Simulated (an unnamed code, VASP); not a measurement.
**Cross-check of Mo between VASP and the unnamed code**

Wanted: the spread between two codes on one cell, functional and k mesh. The cell is taken from a series of runs on this material, whose earlier steps may have relaxed, scaled, displaced or heated it; both programs get it as it stands.

Program: the unnamed code. Level of theory: plane waves, with VASP 6.6.1 beside it; LDA and PBEsol. Results are calculated unless marked as measured.

## Step 1: Starting point

Symmetry: Im-3m, No. 229, cubic system. The conventional cell has a = 3.148 Å, b = 3.148 Å, c = 3.148 Å, α = 90.00°, β = 90.00°, γ = 90.00°. Mo has 8 Mo at 2.73 Å nearest.

As a file:

```cif
data_structure
_symmetry_space_group_name_H-M 'P 1'
_symmetry_Int_Tables_number 1
_cell_length_a 2.7265
_cell_length_b 2.7265
_cell_length_c 2.7265
_cell_angle_alpha 109.471
_cell_angle_beta 109.471
_cell_angle_gamma 109.471
_cell_volume 15.60
loop_
_atom_site_label
_atom_site_type_symbol
_atom_site_fract_x
_atom_site_fract_y
_atom_site_fract_z
_atom_site_occupancy
Mo1 Mo 0.00000 0.00000 0.00000 1
```

## Step 2: VASP: elastic constants, LDA, pair 1

Elastic constants are differences of stresses under small strains, so they test the stress and the mesh.

Lines of VASP's logs that name or quote its potential files are left out.

INCAR reads:

```
SYSTEM = Mo
PREC = Accurate
ENCUT = 500
EDIFF = 1E-08
NELM = 120
ISMEAR = 0
SIGMA = 0.1
LREAL = .FALSE.
ALGO = Normal
GGA = CA
NBANDS = 13
LASPH = .TRUE.
LORBIT = 11
LWAVE = .FALSE.
LCHARG = .FALSE.
ISIF = 3
IBRION = 6
NFREE = 2
POTIM = 0.015
NSW = 1
GGA_COMPAT = .FALSE.
KPAR = 2
```

POSCAR reads:

```
Mo
1.0
   -1.5741729436      1.5741729436      1.5741729436
    1.5741729436     -1.5741729436      1.5741729436
    1.5741729436      1.5741729436     -1.5741729436
Mo
1
Direct
    0.0000000000      0.0000000000      0.0000000000
```

KPOINTS reads:

```
Automatic mesh
0
Gamma
2 2 2
0 0 0
```

PAW data sets: Mo_sv (LDA family, release 64).

Run with:

```
$ mpirun -np 2 vasp_std
```

Numbers of over 12 decimals in the logs are rounded to 6 here.

Output:

```text
[banner, memory and clock lines left out]
running    2 mpi-ranks, on    1 nodes
 distrk:  each k-point on    1 cores,    2 groups
 distr:  one band on    1 cores,    1 groups

 POSCAR found type information on POSCAR Mo
 POSCAR found :  1 types and       1 ions
 LDA part: xc-table for (Slater(with rela. corr.)+CA(PZ))
 , standard interpolation
 POSCAR, INCAR and KPOINTS ok, starting setup
 FFT: planning ... GRIDC
 FFT: planning ... GRID_SOFT
 FFT: planning ... GRID
 WAVECAR not read
 entering main loop
       N       E                     dE             d eps       ncg     rms          rms(c)
DAV:   1     0.842243624579E+02    0.84224E+02   -0.74273E+03    78   0.105E+03
DAV:   2    -0.108757137998E+02   -0.95100E+02   -0.92637E+02    98   0.306E+02
DAV:   3    -0.120790189618E+02   -0.12033E+01   -0.12020E+01    78   0.326E+01
DAV:   4    -0.120814660792E+02   -0.24471E-02   -0.24471E-02    93   0.181E+00
DAV:   5    -0.120814819294E+02   -0.15850E-04   -0.15850E-04    78   0.134E-01    0.212E+01
DAV:   6    -0.108895852704E+02    0.11919E+01   -0.13905E+00    78   0.143E+01    0.546E+00
DAV:   7    -0.110173160015E+02   -0.12773E+00   -0.23467E+00    78   0.416E+00    0.609E+00
DAV:   8    -0.109560223983E+02    0.61294E-01   -0.76587E-03    78   0.931E-01    0.568E+00
DAV:   9    -0.108802136223E+02    0.75809E-01   -0.15466E+00    78   0.422E+00    0.192E+00
DAV:  10    -0.108608079922E+02    0.19406E-01   -0.19235E-03    78   0.480E-01    0.122E+00
DAV:  11    -0.108573723898E+02    0.34356E-02   -0.29961E-04    78   0.179E-01    0.913E-01
DAV:  12    -0.108535769282E+02    0.37955E-02   -0.16184E-03    78   0.406E-01    0.431E-02
DAV:  13    -0.108535109997E+02    0.65929E-04   -0.19286E-05    88   0.429E-02    0.214E-02
DAV:  14    -0.108535116543E+02   -0.65460E-06   -0.32995E-07    78   0.636E-03    0.871E-03
DAV:  15    -0.108535115553E+02    0.98953E-07   -0.16042E-07    78   0.383E-03    0.742E-04
DAV:  16    -0.108535115447E+02    0.10675E-07   -0.80756E-10    49   0.325E-04    0.636E-04
DAV:  17    -0.108535115441E+02    0.53501E-09   -0.64070E-10    39   0.250E-04
   1 F= -.10853512E+02 E0= -.10807443E+02  d E =-.921376E-01
[... from here on, the cycles between the ionic steps are left out ...]
   2 F= -.10904525E+02 E0= -.10870855E+02  d E =-.673398E-01
   3 F= -.10902795E+02 E0= -.10871708E+02  d E =-.621753E-01
   8 F= -.10868245E+02 E0= -.10826853E+02  d E =-.827848E-01
   9 F= -.10868245E+02 E0= -.10826853E+02  d E =-.827842E-01
  10 F= -.10868245E+02 E0= -.10826853E+02  d E =-.827841E-01
  11 F= -.10868245E+02 E0= -.10826853E+02  d E =-.827837E-01
  12 F= -.10868245E+02 E0= -.10826853E+02  d E =-.827841E-01
  13 F= -.10868245E+02 E0= -.10826853E+02  d E =-.827836E-01
  14 F= -.10853510E+02 E0= -.10807441E+02  d E =-.921382E-01
 Finite differences progress:
  Degree of freedom:   7/  7
  Displacement:        1/  2
  Total:              13/ 14
 bond charge predicted
       N       E                     dE             d eps       ncg     rms          rms(c)
DAV:   1    -0.108391860358E+02    0.14324E-01   -0.53214E+00    78   0.334E+01    0.203E-01
DAV:   2    -0.108542239422E+02   -0.15038E-01   -0.16222E-01    78   0.384E+00    0.134E-01
DAV:   3    -0.108538847474E+02    0.33919E-03   -0.72080E-04    78   0.334E-01    0.145E-01
DAV:   4    -0.108535240258E+02    0.36072E-03   -0.44916E-04    78   0.309E-01    0.232E-02
DAV:   5    -0.108535147424E+02    0.92835E-05   -0.20143E-05    78   0.497E-02    0.583E-03
DAV:   6    -0.108535110516E+02    0.36908E-05   -0.58521E-07    78   0.111E-02    0.389E-03
DAV:   7    -0.108535102361E+02    0.81545E-06   -0.85113E-08    78   0.339E-03    0.438E-04
DAV:   8    -0.108535102345E+02    0.15850E-08   -0.12712E-09    39   0.390E-04
  15 F= -.10853510E+02 E0= -.10807441E+02  d E =-.921390E-01
 Finite differences progress:
  Degree of freedom:   7/  7
  Displacement:        2/  2
  Total:              14/ 14
```

OUTCAR, selected parts (step 2):

```text
ion  position               nearest neighbor table
   1  0.000  0.000  0.000-

  LATTYP: Found a body centered cubic cell.
 ALAT       =     3.1483458872

 Subroutine GETGRP returns: Found 48 space group operations
 (whereof 48 operations were pure point group operations)

The static configuration has the point symmetry O_h .

 Found      3 irreducible k-points:

   k-points           NKPTS =      3   k-points in BZ     NKDIM =      3   number of bands    NBANDS=     13

   dimension x,y,z NGX =    20 NGY =   20 NGZ =   20
   dimension x,y,z NGXF=    40 NGYF=   40 NGZF=   40

   ENCUT  =  500.0 eV  36.75 Ry    6.06 a.u.   4.97  4.97  4.97*2*pi/ulx,y,z

   NELECT =      14.0000    total number of electrons

 k-points in reciprocal lattice and weights: Automatic mesh
   0.00000000  0.00000000  0.00000000       0.125
   0.50000000  0.00000000  0.00000000       0.750
   0.50000000  0.50000000  0.50000000       0.125

 average (electrostatic) potential at core
       1 -69.1489

 E-fermi :  14.1837

 k-point     1 :       0.0000    0.0000    0.0000
  band No.  band energies     occupation
    ...
      6      11.1766      2.00000
      7      11.1766      2.00000
      8      11.1766      2.00000
      9      14.1768      1.07680
     10      14.1768      1.07679
     11      27.3240      0.00000
     12      27.3240      0.00000
     13      27.3240      0.00000

 k-point     2 :       0.5000    0.0000    0.0000
  band No.  band energies     occupation
    ...
      4     -21.7878      2.00000
      5       7.1707      2.00000
      6       9.1213      2.00000
      7      14.1772      1.07267
      8      14.2240      0.56840
      9      14.8509      0.00000
     10      17.3741      0.00000
     11      24.2038      0.00000
     12      24.4491      0.00000
     13      29.7881      0.00000

 k-point     3 :       0.5000    0.5000    0.5000
  band No.  band energies     occupation
    ...
      2     -22.7652      2.00000
      3     -22.7652      2.00000
      4     -22.7652      2.00000
      5       7.0368      2.00000
      6       7.0368      2.00000
      7      16.5974      0.00000
      8      16.5974      0.00000
      9      16.5974      0.00000
     10      21.5686      0.00000
     11      21.5686      0.00000
    ...

  Total        0.0840165      0.0840165      0.0840165      0.0000000     -0.0000000     -0.0000000
  in kB        8.6269660      8.6269660      8.6269660      0.0000000     -0.0000000     -0.0000000
  external PRESSURE =       8.6269660 kB  Pullay stress =       0.0000000 kB

  energy-cutoff  :      500.00
  volume of cell :       15.60
      direct lattice vectors                 reciprocal lattice vectors
    -1.574172944  1.574172944  1.574172944     0.000000000  0.317627108  0.317627108
     1.574172944 -1.574172944  1.574172944     0.317627108  0.000000000  0.317627108
     1.574172944  1.574172944 -1.574172944     0.317627108  0.317627108  0.000000000

 POSITION                                       TOTAL-FORCE (eV/Angst)
 -----------------------------------------------------------------------------------
     -0.01500      0.00000      0.00000        -0.000000      0.000000     -0.000000
 -----------------------------------------------------------------------------------
    total drift:                                0.000022     -0.000000     -0.000000

  FREE ENERGIE OF THE ION-ELECTRON SYSTEM (eV)
  ---------------------------------------------------
  free  energy   TOTEN  =       -10.8535102345 eV

  energy  without entropy=      -10.7613712592  energy(sigma->0) =      -10.80744075

  SYMMETRIZED ELASTIC MODULI (kBar)
 Direction    XX          YY          ZZ          XY          YZ          ZX
 --------------------------------------------------------------------------------
 XX      -39994.0402  23468.4771  23468.4771     -0.0000      0.0000     -0.0000
 YY       23468.4771 -39994.0402  23468.4771      0.0000     -0.0000     -0.0000
 ZZ       23468.4771  23468.4771 -39994.0402     -0.0000     -0.0000     -0.0000
 XY          -0.0000      0.0000     -0.0000 -12025.8000      0.0000     -0.0000
 YZ           0.0000     -0.0000     -0.0000      0.0000 -12025.8000      0.0000
 ZX          -0.0000     -0.0000     -0.0000     -0.0000      0.0000 -12025.8000
 --------------------------------------------------------------------------------

 Eigenvectors and eigenvalues of the dynamical matrix
 ----------------------------------------------------

   1 f  =    0.000000 THz     0.000000 2PiTHz    0.000000 cm-1     0.000000 meV
             X         Y         Z           dx          dy          dz
      0.000000  0.000000  0.000000    -0.367687   -0.929950    0.000000

   2 f  =    0.000000 THz     0.000000 2PiTHz    0.000000 cm-1     0.000000 meV
             X         Y         Z           dx          dy          dz
      0.000000  0.000000  0.000000    -0.929950    0.367687    0.000000

   3 f  =    0.000000 THz     0.000000 2PiTHz    0.000000 cm-1     0.000000 meV
             X         Y         Z           dx          dy          dz
      0.000000  0.000000  0.000000     0.000000    0.000000    1.000000

 ELASTIC MODULI CONTR FROM IONIC RELAXATION (kBar)
 Direction    XX          YY          ZZ          XY          YZ          ZX
 --------------------------------------------------------------------------------
 XX           0.0000      0.0000      0.0000      0.0000      0.0000      0.0000
 YY           0.0000      0.0000      0.0000      0.0000      0.0000      0.0000
 ZZ           0.0000      0.0000      0.0000      0.0000      0.0000      0.0000
 XY           0.0000      0.0000      0.0000      0.0000      0.0000      0.0000
 YZ           0.0000      0.0000      0.0000      0.0000      0.0000      0.0000
 ZX           0.0000      0.0000      0.0000      0.0000      0.0000      0.0000
 --------------------------------------------------------------------------------

 TOTAL ELASTIC MODULI (kBar)
 Direction    XX          YY          ZZ          XY          YZ          ZX
 --------------------------------------------------------------------------------
 XX      -39994.0402  23468.4771  23468.4771     -0.0000      0.0000     -0.0000
 YY       23468.4771 -39994.0402  23468.4771      0.0000     -0.0000     -0.0000
 ZZ       23468.4771  23468.4771 -39994.0402     -0.0000     -0.0000     -0.0000
 XY          -0.0000      0.0000     -0.0000 -12025.8000      0.0000     -0.0000
 YZ           0.0000     -0.0000     -0.0000      0.0000 -12025.8000      0.0000
 ZX          -0.0000     -0.0000     -0.0000     -0.0000      0.0000 -12025.8000
 --------------------------------------------------------------------------------

 total charge
# of ion       s       p       d       tot
------------------------------------------
    1        2.350   6.235   4.010  12.595
```

CONTCAR:

```
Mo
   1.00000000000000
    -1.5741729436000000    1.5741729436000000    1.5741729436000000
     1.5741729436000000   -1.5741729436000000    1.5741729436000000
     1.5741729436000000    1.5741729436000000   -1.5741729436000000
  Mo
     1
Direct
     0.0000000000000000   -0.0047644066241211   -0.0047644066241211
```

The k-mesh is coarse for a metal.

Levels, forces or a CONTCAR printed for this step are those of its last displaced cell, not of the structure at rest.

[end of part 1 of 3]

[Lines on the potential files, build, host, timing and source positions are cut from VASP's logs without a mark.]

[Logs are printed without paths, hosts, clocks, repeated set-up lines and the standing remarks that a program may print on its own settings, such as how far it seeks lower states.]

[Hosts, paths, dates, database ids (printed as entryN), source tags and the programs' standing remarks are cut or masked in the printed files.]

[VASP runs that did not converge can be left out without a line of their own.]
